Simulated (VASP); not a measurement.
# LaN (P6_3mc) in VASP: further runs

LaN is run at these levels: r2SCAN+D3(BJ); tasks: single point.

Everything below comes from runs of VASP 6.6.1. Logs are shortened: lines on timing, memory, paths and dates and some standing lists are left out, and cuts for length are marked.

**1. The cell of the first run**

The structure is hexagonal, space group P6_3mc (No. 186). The conventional cell has a = 4.136 Å, b = 4.136 Å, c = 5.923 Å, α = 90.00°, β = 90.00°, γ = 120.00°. La (site symmetry 3m) has 4 N at 2.44 to 2.46 Å within 3.2 Å. Within 3.2 Å of N (site symmetry 3m) lie 4 La at 2.44 to 2.46 Å.

**2. Single point, r2SCAN+D3(BJ)**

Contents of POSCAR:

```
LaN
1.0
    4.1362200000      0.0000000000      0.0000000000
   -2.0681100000      3.5820700000      0.0000000000
    0.0000000000      0.0000000000      5.9225900000
La N
2 2
Direct
    0.3333333333      0.6666666667      0.9975500000
    0.6666666667      0.3333333333      0.4975500000
    0.3333333333      0.6666666667      0.4124500000
    0.6666666667      0.3333333333      0.9124500000
```

Contents of INCAR.step1:

```
  PREC = Accurate
  ENCUT = 520
  ISMEAR = 0
  SIGMA = 0.01
  LREAL = False
  LASPH = True
  NELM = 60
  NBANDS = 24
  GGA = PE
  ALGO = Normal
  EDIFF = 1E-4
  LWAVE = True
  LCHARG = False
```

Contents of INCAR.step2:

```
  PREC = Accurate
  ENCUT = 520
  EDIFF = 1E-6
  ISMEAR = 0
  SIGMA = 0.01
  LREAL = False
  LASPH = True
  NELM = 60
  ALGO = Normal
  ISIF = 2
  LWAVE = False
  LCHARG = True
  METAGGA = R2SCAN
  LMIXTAU = True
  IVDW = 12
  VDW_S6 = 1.0
  VDW_S8 = 0.78981345
  VDW_A1 = 0.49484001
  VDW_A2 = 5.73083694
  LELF = True
  LVHAR = True
  NBANDS = 24
  ISTART = 1
```

Contents of KPOINTS:

```
regular mesh
0
Gamma
  6 6 4
```

Potentials or basis: VASP PAW PBE potentials, release 64 (La, N).

On the command line:

```
> cat potpaw_PBE.64/La/POTCAR potpaw_PBE.64/N/POTCAR > POTCAR
> cp INCAR.step1 INCAR
> mpirun -np 1 vasp_std > vasp.out
> cp INCAR.step2 INCAR
> mpirun -np 1 vasp_std > vasp.out
```

OUTCAR:

```text
PREC = Accurate
   ENCUT = 520
   EDIFF = 1E-6
   ISMEAR = 0
   LREAL = False
   LASPH = True
   NELM = 60
   ISIF = 2
   METAGGA = R2SCAN
   IVDW = 12
   ISTART = 1
 IVDW          = 12

 ion  position               nearest neighbor table
   1  0.333  0.667  0.998-   4 2.44   4 2.44   4 2.44   3 2.46
   2  0.667  0.333  0.498-   3 2.44   3 2.44   3 2.44   4 2.46
   3  0.333  0.667  0.412-   2 2.44   2 2.44   2 2.44   1 2.46
   4  0.667  0.333  0.912-   1 2.44   1 2.44   1 2.44   2 2.46

  LATTYP: Found a hexagonal cell.
 ALAT       =     4.1362200000
 C/A-ratio  =     1.4318846676

  Lattice vectors:

 A1 = (   4.1362200000,   0.0000000000,   0.0000000000)
 A2 = (  -2.0681100000,   3.5820700000,   0.0000000000)
 A3 = (   0.0000000000,   0.0000000000,   5.9225900000)

Analysis of symmetry for initial positions (statically):
=====================================================================
 Subroutine PRICEL returns:
 Original cell was already a primitive cell.

 Routine SETGRP: Setting up the symmetry group for a
 hexagonal supercell.

 Subroutine GETGRP returns: Found 12 space group operations
 (whereof  6 operations were pure point group operations)
 out of a pool of 24 trial point group operations.

The static configuration has the point symmetry C_3v.
 The point group associated with its full space group is C_6v.

Analysis of symmetry for dynamics (positions and initial velocities):
=====================================================================
 Subroutine PRICEL returns:
 Original cell was already a primitive cell.

 Routine SETGRP: Setting up the symmetry group for a
 hexagonal supercell.

 Subroutine GETGRP returns: Found 12 space group operations
 (whereof  6 operations were pure point group operations)
 out of a pool of 24 trial point group operations.

The dynamic configuration has the point symmetry C_3v.
 The point group associated with its full space group is C_6v.

 Subroutine INISYM returns: Found 12 space group operations
 (whereof  6 operations are pure point group operations),
 and found     1 'primitive' translations

----------------------------------------------------------------------------------------

                                     Primitive cell

  volume of cell :      87.7505

  direct lattice vectors                    reciprocal lattice vectors
     4.136220000  0.000000000  0.000000000     0.241766637  0.139584095  0.000000000
    -2.068110000  3.582070000  0.000000000     0.000000000  0.279168190  0.000000000
     0.000000000  0.000000000  5.922590000     0.000000000  0.000000000  0.168845049

  length of vectors
     4.136220000  4.136218618  5.922590000     0.279168097  0.279168190  0.168845049

  position of ions in fractional coordinates (direct lattice)
     0.333333333  0.666666667  0.997550000
     0.666666667  0.333333333  0.497550000
     0.333333333  0.666666667  0.412450000
     0.666666667  0.333333333  0.912450000

  ion indices of the primitive-cell ions
   primitive index   ion index
                 1           1
                 2           2
                 3           3
                 4           4

----------------------------------------------------------------------------------------

 KPOINTS: regular mesh

Automatic generation of k-mesh.
 Grid dimensions read from file:
 generate k-points for:    6    6    4

 Generating k-lattice:

  Cartesian coordinates                     Fractional coordinates (reciprocal lattice)
     0.040294440  0.023264016  0.000000000     0.166666667  0.000000000  0.000000000
     0.000000000  0.046528032  0.000000000     0.000000000  0.166666667  0.000000000
     0.000000000  0.000000000  0.042211262     0.000000000  0.000000000  0.250000000

  Length of vectors
     0.046528016  0.046528032  0.042211262

  Shift w.r.t. Gamma in fractional coordinates (k-lattice)
     0.000000000  0.000000000  0.000000000

 Subroutine IBZKPT returns following result:
 ===========================================

 Found     21 irreducible k-points:

 Following reciprocal coordinates:
            Coordinates               Weight
  0.000000  0.000000  0.000000      1.000000
  0.166667  0.000000  0.000000      6.000000
  0.333333  0.000000  0.000000      6.000000
  0.500000  0.000000  0.000000      3.000000
  0.166667  0.166667  0.000000      6.000000
  0.333333  0.166667  0.000000     12.000000
[... 13 lines left out ...]
  0.333333  0.166667  0.500000     12.000000
  0.333333  0.333333  0.500000      2.000000
   k-points           NKPTS =     21   k-points in BZ     NKDIM =     21   number of bands    NBANDS=     24
   number of dos      NEDOS =    301   number of ions     NIONS =      4
   total plane-waves  NPLWV =  49152
   dimension x,y,z NGX =    32 NGY =   32 NGZ =   48
   dimension x,y,z NGXF=    64 NGYF=   64 NGZF=   96
   ions per type =               2   2
   NGX,Y,Z   is equivalent  to a cutoff of  12.86, 12.86, 13.47 a.u.
   NGXF,Y,Z  is equivalent  to a cutoff of  25.72, 25.72, 26.95 a.u.
 SYSTEM =  unknown system
   PREC   = accura    normal or accurate (medium, high low for compatibility)
   ISTART =      1    job   : 0-new  1-cont  2-samecut
   ICHARG =      0    charge: 1-file 2-atom 10-const
   ISPIN  =      1    spin polarized calculation?
   LNONCOLLINEAR =      F non collinear calculations
   LSORBIT =      F    spin-orbit coupling
   LASPH  =      T    aspherical Exc in radial PAW
   ENCUT  =  520.0 eV  38.22 Ry    6.18 a.u.   7.69  7.69 11.01*2*pi/ulx,y,z
   NELM   =     60;   NELMIN=  2; NELMDL=  0     # of ELM steps
   EDIFF  = 0.1E-05   stopping-criterion for ELM
   LREAL  =      F    real-space projection
   EDIFFG = 0.1E-04   stopping-criterion for IOM
   NSW    =      0    number of steps for IOM
   IBRION =     -1    ionic relax: 0-MD 1-quasi-New 2-CG
   NFREE  =      0    steps in history (QN), initial steepest desc. (CG)
   ISIF   =      2    stress and relaxation
   ISYM   =      2    0-nonsym 1-usesym 2-fastsym
   POTIM  = 0.5000    time-step for ionic-motion
   TEBEG  =    0.0;   TEEND  =   0.0 temperature during run
   PSTRESS=    0.0 pullay stress
   NELECT =      32.0000    total number of electrons
   NUPDOWN=      -1.0000    fix difference up-down
   EMIN   =  10.00;   EMAX   =-10.00  energy-range for DOS
   EFERMI =   0.00;   METHOD = LEGACY
   ISMEAR =     0;   SIGMA  =   0.01  broadening in eV -4-tet -1-fermi 0-gaus
   EFERMI_NEDOS =   21; number of points for ismear=-14 and -15
   IALGO  =     38    algorithm
   IMIX   =      4    mixing-type and parameters
     AMIX     =   0.40;   BMIX     =  1.00
     AMIX_MAG =   1.60;   BMIX_MAG =  1.00
  volume/ion in A,a.u.               =      21.94       148.04
  Fermi-wavevector in a.u.,A,eV,Ry     =   1.169612  2.210246 18.612654  1.367992
  Thomas-Fermi vector in A             =   2.306082
   LORBIT       =      0    0 simple, 1 ext, 2 COOP (PROOUT), +10 PAW based schemes
   METAGGA = R2SCAN    functional components
   LHFCALC =     F    Hartree Fock is set to
   AEXX    =    0.0000 exact exchange contribution
   IVDW    =    12    specifies the selected vdW correction
   LEPSILON=     F    determine dielectric tensor
   LRPA    =     F    only Hartree local field effects (RPA)
 non-spin polarized calculation
 Gauss-broadening in eV      SIGMA  =   0.01
  energy-cutoff  :      520.00
  volume of cell :       87.75
 maximum number of plane-waves:      2398
 NGX is ok and might be reduce to    32
   NGX = 15   NGY = 15   NGZ = 23

 number of electron      32.0000002 magnetization

 Free energy of the ion-electron system (eV)
  ---------------------------------------------------
  ext. energy  EPLUGINS =         0.00000000
  ---------------------------------------------------
  free energy    TOTEN  =       -83.98371828 eV

  energy without entropy =      -83.98371828  energy(sigma->0) =      -83.98371828

 E-fermi :   6.3447     XC(G=0): -10.1715

 val. band max:        6.2904136545   @ k =   0.3333   0.3333   0.0000
 cond. band min:       7.7572293586   @ k =   0.0000   0.0000   0.0000
 fundamental gap:      1.4668157041
 Fermi energy:         6.3446893619

 k-point     1 :       0.0000    0.0000    0.0000
  band No.  band energies     occupation
      1     -25.9261      2.00000
      2     -25.7076      2.00000
      3     -10.4659      2.00000
      4      -9.1402      2.00000
      5      -9.1402      2.00000
      6      -8.8581      2.00000
[... 16 lines left out ...]
     23      10.2110      0.00000
     24      10.4628      0.00000

 k-point     2 :       0.1667    0.0000    0.0000
  band No.  band energies     occupation
      1     -25.8971      2.00000
      2     -25.7038      2.00000
      3     -10.4521      2.00000
      4      -9.4363      2.00000
      5      -9.3626      2.00000
      6      -9.2085      2.00000
[... 16 lines left out ...]
     23      10.3803      0.00000
     24      10.5186      0.00000

 k-point     3 :       0.3333    0.0000    0.0000
  band No.  band energies     occupation
      1     -25.8308      2.00000
      2     -25.7036      2.00000
      3     -10.5576      2.00000
      4     -10.1013      2.00000
      5      -9.6198      2.00000
      6      -9.3327      2.00000
[... 16 lines left out ...]
     23      10.5360      0.00000
     24      10.6069      0.00000
[... 433 lines left out ...]
 k-point    20 :       0.3333    0.1667    0.5000
  band No.  band energies     occupation
      1     -25.7501      2.00000
      2     -25.7501      2.00000
      3     -10.7341      2.00000
      4     -10.7341      2.00000
      5      -9.3076      2.00000
      6      -9.3076      2.00000
[... 16 lines left out ...]
     23      10.5306      0.00000
     24      10.5306      0.00000

 k-point    21 :       0.3333    0.3333    0.5000
  band No.  band energies     occupation
      1     -25.7414      2.00000
      2     -25.7414      2.00000
      3     -10.7872      2.00000
      4     -10.7872      2.00000
      5      -9.4381      2.00000
      6      -9.4381      2.00000
[... 16 lines left out ...]
     23      10.5250      0.00000
     24      10.5250      0.00000

------------------------ aborting loop because EDIFF is reached ----------------------------------------

 Edisp (eV)   -0.53265

 E8    (eV) :    -0.2187

  FORCE on cell =-STRESS in cart. coord.  units (eV):
  Direction    XX          YY          ZZ          XY          YZ          ZX
  --------------------------------------------------------------------------------------
  -------------------------------------------------------------------------------------
  Total      -0.57201    -0.57201    -0.64569     0.00000     0.00000     0.00000
  in kB     -10.44390   -10.44389   -11.78922     0.00000     0.00000     0.00000
  external pressure =      -10.89 kB  Pullay stress =        0.00 kB

 VOLUME and BASIS-vectors are now :
 -----------------------------------------------------------------------------
  energy-cutoff  :      520.00
  volume of cell :       87.75
      direct lattice vectors                 reciprocal lattice vectors
     4.136220000  0.000000000  0.000000000     0.241766637  0.139584095  0.000000000
    -2.068110000  3.582070000  0.000000000     0.000000000  0.279168190  0.000000000
     0.000000000  0.000000000  5.922590000     0.000000000  0.000000000  0.168845049

 POSITION                                       TOTAL-FORCE (eV/Angst)
 -----------------------------------------------------------------------------------
     -0.00000      2.38805      5.90808         0.000000      0.000000     -0.021012
      2.06811      1.19402      2.94678        -0.000000     -0.000000     -0.021012
     -0.00000      2.38805      2.44277        -0.000000     -0.000000      0.021012
      2.06811      1.19402      5.40407         0.000000      0.000000      0.021012
 -----------------------------------------------------------------------------------
    total drift:                               -0.000000      0.000000      0.003641

  FREE ENERGIE OF THE ION-ELECTRON SYSTEM (eV)
  ---------------------------------------------------
  free  energy   TOTEN  =       -84.5163720371 eV

  energy  without entropy=      -84.5163720371  energy(sigma->0) =      -84.51637204
```

It took 2.8 min on 1 thread of AMD EPYC 9R45 (Zen 5), shared host; peak memory 0.23 GiB.

What came out:

| Property | Result |
| --- | --- |
| Free energy | -84.5164 eV |
| Pressure | -1.1 GPa |
| Largest force | 0.021 eV/Å |
| Band gap on the k mesh | 1.47 eV (least direct gap 1.83 eV) |
| Dispersion energy per atom | -0.133 eV |

Forces in eV/Å, atoms in the order of the input:
```
La   0.000  0.000 -0.021
La   0.000  0.000 -0.021
N    0.000  0.000  0.021
N    0.000  0.000  0.021
```

Stress tensor (GPa, compression positive):
```
-1.04  0.00  0.00
 0.00 -1.04  0.00
 0.00  0.00 -1.18
```

Caveat: three body term missing; the PAW data sets were made with another functional, which shifts forces and pressure a little; spin-orbit coupling is left out, which moves the levels of the heavy elements. A k mesh can miss the band edges.

**3. Single point, r2SCAN+D3(BJ)**

POSCAR is that of step 2.

Contents of INCAR.step1:

```
SYSTEM = LaN
ALGO = Normal
EDIFF = 1E-4
ENCUT = 520
GGA = PE
ISMEAR = 0
LASPH = .TRUE.
LCHARG = .FALSE.
LREAL = .FALSE.
LWAVE = .TRUE.
NBANDS = 24
NELM = 60
PREC = Accurate
SIGMA = 0.01
```

Contents of INCAR.step2:

```
SYSTEM = LaN
ALGO = Normal
EDIFF = 1E-7
ENCUT = 520
ISIF = 2
ISMEAR = 0
ISTART = 1
IVDW = 12
LASPH = .TRUE.
LCHARG = .FALSE.
LMIXTAU = .TRUE.
LREAL = .FALSE.
LWAVE = .FALSE.
METAGGA = R2SCAN
NBANDS = 24
NELM = 60
PREC = Accurate
SIGMA = 0.01
VDW_A1 = 0.49484001
VDW_A2 = 5.73083694
VDW_S6 = 1.0
VDW_S8 = 0.78981345
```

Contents of KPOINTS:

```
k-points
0
G
  6 6 4
  0 0 0
```

Potentials or basis: VASP PAW PBE potentials, release 64 (La, N).

On the command line:

```
> cat potpaw_PBE.64/La/POTCAR potpaw_PBE.64/N/POTCAR > POTCAR
> cp INCAR.step1 INCAR
> mpirun -np 1 vasp_std > vasp.out
> cp INCAR.step2 INCAR
> mpirun -np 1 vasp_std > vasp.out
```

It took 2.9 min on 1 thread of AMD EPYC 9R45 (Zen 5), shared host; peak memory 0.23 GiB.

The run converged. Its results:

| Quantity | Value |
| --- | --- |
| Free energy | -84.5164 eV |
| Pressure | -1.1 GPa |
| Largest force | 0.021 eV/Å |
| Band gap on the k mesh | 1.47 eV (least direct gap 1.83 eV) |
| Dispersion energy per atom | -0.133 eV |

Forces on the atoms (eV/Å):
```
La   0.000  0.000 -0.021
La   0.000  0.000 -0.021
N    0.000  0.000  0.021
N    0.000  0.000  0.021
```

Stress tensor (GPa, compression positive):
```
-1.05  0.00  0.00
 0.00 -1.05  0.00
 0.00  0.00 -1.18
```

Levels at points of the mesh, in eV from the valence-band top:
```
           k point  band 13  band 14  band 15  band 16  band 17  band 18  band 19  band 20
(0.00, 0.00, 0.00)    -1.77    -1.77    -1.57    -0.50     1.47     3.19     3.19     3.61
(0.50, 0.00, 0.00)    -1.43    -0.83    -0.69    -0.32     1.95     2.69     3.24     3.56
(0.00, 0.00, 0.50)    -2.18    -2.18    -1.95    -1.95     2.68     2.68     3.87     3.87
(0.50, 0.00, 0.50)    -1.16    -1.16    -0.89    -0.89     2.74     2.74     3.89     3.89
```

Caveat: three body term missing; the PAW data sets were made with another functional, which shifts forces and pressure a little; spin-orbit coupling is left out, which moves the levels of the heavy elements.
